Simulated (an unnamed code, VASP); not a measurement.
**SiC (Moissanite) in two plane-wave programs**

Aim: how closely do two programs agree when they are given the same cell, functional and k mesh?

Program: the unnamed code. Level of theory: plane waves, with VASP 6.6.1 beside it; zone-centre phonons at LDA and relaxation of cell and atoms at PBEsol with D3(BJ). Results are calculated unless marked as measured.

**1. The structure**

It takes space group P6_3mc (No. 186, hexagonal). Conventional cell: a = 3.058 Å, b = 3.058 Å, c = 5.019 Å, α = 90.00°, β = 90.00°, γ = 120.00°. Si has 4 C at 1.87 to 1.89 Å nearest. Nearest to C lie 4 Si at 1.87 to 1.89 Å. Farther neighbours are not listed.

**2. The unnamed code: zone-centre phonons, LDA**

The unnamed code runs on its default PAW (the set named soft_2) files.

Second derivatives magnify differences that forces hide, and they need a tight electronic threshold.

input.yaml reads:

```yaml
crystal:
  lattice:
    - [3.0580883953, 0.0, 0.0]
    - [-1.5290441976, 2.6483822373, 0.0]
    - [0.0, 0.0, 5.0190806236]
  atoms:
    - { symbol: Si, position: [0.6666666667, 0.3333333333, 0.5046005286] }
    - { symbol: Si, position: [0.3333333333, 0.6666666667, 0.0046005286] }
    - { symbol: C, position: [0.6666666667, 0.3333333333, 0.8803994714] }
    - { symbol: C, position: [0.3333333333, 0.6666666667, 0.3803994714] }
hamiltonian:
  xc: lda
  pseudopotentials: { kind: paw }
kpoints:
  mp_grid: { grid: [12, 12, 6] }
scf:
  occupations: { method: gaussian, width: 0.03 }
phonons:
  method: dfpt
  qpoints: [[0, 0, 0]]
```

The run is started by

```console
> dft run input.yaml --threads 4 --pin off --max-ram 9216MiB --backend cpu --events-out ev --progress --plain --runs-dir out
```

Numbers of over 12 decimals in the logs are rounded to 6 here.

The program printed:

```text
Engine: dft, aarch64-unknown-linux-gnu
Pseudopotentials: kind: paw
Pseudopotential: Si, paw, valence charge 4, recommended cutoff 420 eV (normal), Si.paw
Pseudopotential: C, paw, valence charge 4, recommended cutoff 420 eV (normal), C.paw
Functional definition: SPW92
  exchange = slater_x
  correlation = pw_c
Crystal: 4 atoms, lattice volume = 40.649 Å³
Basis set: ecut = 420 eV, 785 PW (Γ), exchange–correlation on 48×48×72 points (8 copies of the dense FFT grid, shifted against one another)
Bands: 12, of which v1, the nominal top of the filled ones, is band 8 counted from 1 (7 counted from 0)
Symmetry: 12 space group operations
k-points: 242 of 864 (irreducible under 2 space group operations, time reversal used)
Non-local potential: Si, projectors of the file, l = 0: 2, l = 1: 2, l = 2: 2
Non-local potential: C, projectors of the file, l = 0: 2, l = 1: 2, l = 2: 1
PAW form: soft (Blöchl's): semilocal exchange-correlation on the pseudo side does not see the compensation charge
PAW frozen core: Si, regenerated for the run's functional, and the local potential with it (the file was generated under x = pbe(κ = 0.804, μ = 0.219515), c = pbe(β = 0.066725))
PAW frozen core: C, regenerated for the run's functional, and the local potential with it (the file was generated under x = pbe(κ = 0.804, μ = 0.219515), c = pbe(β = 0.066725))
PAW one-centre angular grid: Si, 110 points (default); XC on 64 Gauss nodes
PAW one-centre angular grid: C, 110 points (default); XC on 64 Gauss nodes
Initial density: superposition of atomic densities (neutral atoms: chi_scale 0, normalization atom), corrected by the library's trained network
Initial wavefunctions: pseudopotential atomic-orbital guess
Functional: x = slater, c = lda
SCF iter   1: F=—  HF=-1704.400066 eV  |F-HF|=—  |Δ(HF+E_count)|=         —  Δρ=7.75e-3  dr2=2.54e-2  ethr=1.77e-3  ⟨swp⟩=5.4  Hψ=19447  notcnv=0
preconditioner: auto → none  [insulator: Δε(μ)=2.051 eV  Ē_g=11.888 eV  σ=0.030 eV  W_gap=1.00  n_scr=2 (ndim 8)  ℏωp=23.3 eV  f_vac=0.000  D(μ)=0.00/eV (n_scr^D=0)  ε∞_Penn≈4.8]
SCF iter   2: F=—  HF=-1704.393078 eV  |F-HF|=—  |Δ(HF+E_count)|=   6.99e-3  Δρ=3.46e-3  dr2=2.22e-3  ethr=1.59e-4  ⟨swp⟩=2.9  Hψ=7514  notcnv=0
SCF iter   3: F=—  HF=-1704.392483 eV  |F-HF|=—  |Δ(HF+E_count)|=   5.94e-4  Δρ=1.43e-3  dr2=3.43e-4  ethr=1.39e-5  ⟨swp⟩=2.7  Hψ=4703  notcnv=0
SCF iter   4: F=—  HF=-1704.392399 eV  |F-HF|=—  |Δ(HF+E_count)|=   8.42e-5  Δρ=3.42e-4  dr2=2.04e-5  ethr=2.15e-6  ⟨swp⟩=1.0  Hψ=2904  notcnv=0
SCF iter   5: F=—  HF=-1704.392395 eV  |F-HF|=—  |Δ(HF+E_count)|=   4.04e-6  Δρ=3.29e-5  dr2=1.97e-7  ethr=1.27e-7  ⟨swp⟩=2.0  Hψ=4579  notcnv=0
SCF iter   6: F=—  HF=-1704.392394 eV  |F-HF|=—  |Δ(HF+E_count)|=   1.38e-6  Δρ=3.27e-6  dr2=1.64e-9  ethr=1.23e-9  ⟨swp⟩=2.0  Hψ=4577  notcnv=0
SCF iter   7: F=—  HF=-1704.392394 eV  |F-HF|=—  |Δ(HF+E_count)|=  1.36e-11  Δρ=2.48e-7  dr2=1.02e-11  ethr=1.02e-11  ⟨swp⟩=2.5  Hψ=4838  notcnv=0
SCF iter   8: F=-1704.392394 eV  HF=-1704.392394 eV  |F-HF|=6.82e-13  |Δ(HF+E_count)|=  3.18e-12  Δρ=1.85e-8  dr2=7.86e-14  ethr=1.00e-12  ⟨swp⟩=5.1  Hψ=11228  notcnv=0
SCF 1 converged in 8 iterations: F = -1704.392394 eV  dr2 = 7.86e-14
  greatest PAW one-centre occupation: 0.640 electrons in one spin orbital (limit 2), on the C atom at site 3 (counted from 0), in its partial waves of l = 0
DFPT response loops at Γ: preconditioner auto → Resta (q_TF=auto, 2.336 Å⁻¹)  ε∞=5.3 (no band partly filled); β = 1.00, the filter's whole step (`scf.mixing.beta` (0.50) is not read by the response loops at its default; to damp them type it under 1.00, their step now; it binds the ground state too); Broyden in place of MSR1
SCF converged after 8 iterations
Free energy (F): -1704.392394 eV
Harris-Foulkes:  -1704.392394 eV  (|F-HF|=6.82e-13)
Internal energy: -1704.392394 eV  (E = F + TS)
E sigma→0 (E₀):  -1704.392394 eV
Fermi energy:    10.683383 eV
--- Per-component energies (eV) ---
  E_band       = 57.023047
  E_kinetic    = 273.504425
  E_local      = -212.152085  (includes V_loc(G=0)·N_el)
  E_nonlocal   = 108.274588
  E_hartree    = 64.112025
  E_xc         = -210.151263
  E_vxc        = -219.679320  (∫ρ·V_xc dr)
  E_paw        = -1156.125900  (= ΣΔE_a)
  E_vpaw       = -21.148639  (= ΣTr[D̂ρ^β])
  E_aug_tail   = 0.000030  (compensation charges beyond the density's cutoff)
  E_ewald      = -572.148539
  E_core_change = 0.294326  (= ΣΔE_core)
  E_smearing   = -0.000000  (= −TS)
  E_closure    = 0.000000  (closes the sum)
  Σ components = -1704.392394   (vs F -1704.392394, Δ=0.00e0)
--- Band table (eV; the first three rows and the last of 242) ---
  k-point 0: bands = [... 4 lower, 8.2929, 9.5025, 9.6167, 9.6167, 14.5195, 16.0028, 16.2828, 16.2828]
  k-point 1: bands = [... 4 lower, 8.3692, 8.7730, 9.5135, 9.5135, 14.6434, 16.3269, 16.3269, 16.5201]
  k-point 2: bands = [... 4 lower, 8.5858, 8.5858, 9.2435, 9.2435, 15.0093, 16.3356, 16.5285, 16.5285]
  k-point 241: bands = [... 4 lower, 4.9109, 4.9109, 7.5490, 7.5490, 14.4336, 14.4336, 16.4715, 16.4715]
--- Phonons (Γ-DFPT): 4 representative perturbations + reference, on 242 of 864 k-points (Σ response iterations 12) ---
  k mesh reduced under 2 symmetry operations, with k and −k counted as one. Each operation leaves every solved perturbation unchanged. A smaller set is not used because it would not reduce the number of displacements times k-points to solve
  ASR residual: 2.614e-6 → 0.000e0 eV/Å²; symmetrization residual: 8.910e-7 eV/Å²
  ASR residual per site (eV/Å²): 1.37e-6 1.37e-6 2.61e-6 2.61e-6
  Γ frequencies (cm⁻¹): 0.00 0.00 0.00 258.02 258.02 598.17 765.66 765.66 769.45 799.40 799.40 838.85
  non-analytic LO–TO correction: not included (Born effective charges unavailable; polar crystals: no LO–TO splitting at Γ)
--- Phonons (arbitrary-q DFPT): 1 explicit q-point ---
  q = [0, 0, 0] (of the zone-centre solve; hermiticity 3.22e-8, symmetrization 1.61e-8): -0.00 0.00 0.00 258.02 258.02 598.17 765.66 765.66 769.45 799.40 799.40 838.85
  sum rule: each row above includes the acoustic sum rule's correction from the zone centre's row sums; it moved no ω² by more than (0.24 cm⁻¹)²
```

Run time: 14 s. Hardware: 4 threads of Arm Neoverse V1, shared host; peak memory 0.67 GiB.

The column dr2 measures how far the density is from self-consistency, as an energy; F and HF (Harris–Foulkes) agree once it is small.

(Continued in part 2 of 3.)

[Lines on the potential files, build, host, timing and source positions are cut from VASP's logs without a mark.]

[Logs are printed without paths, hosts, clocks, repeated set-up lines and the standing remarks that a program may print on its own settings, such as how far it seeks lower states.]

[Hosts, paths, dates, database ids (printed as entryN), source tags and the programs' standing remarks are cut or masked in the printed files.]
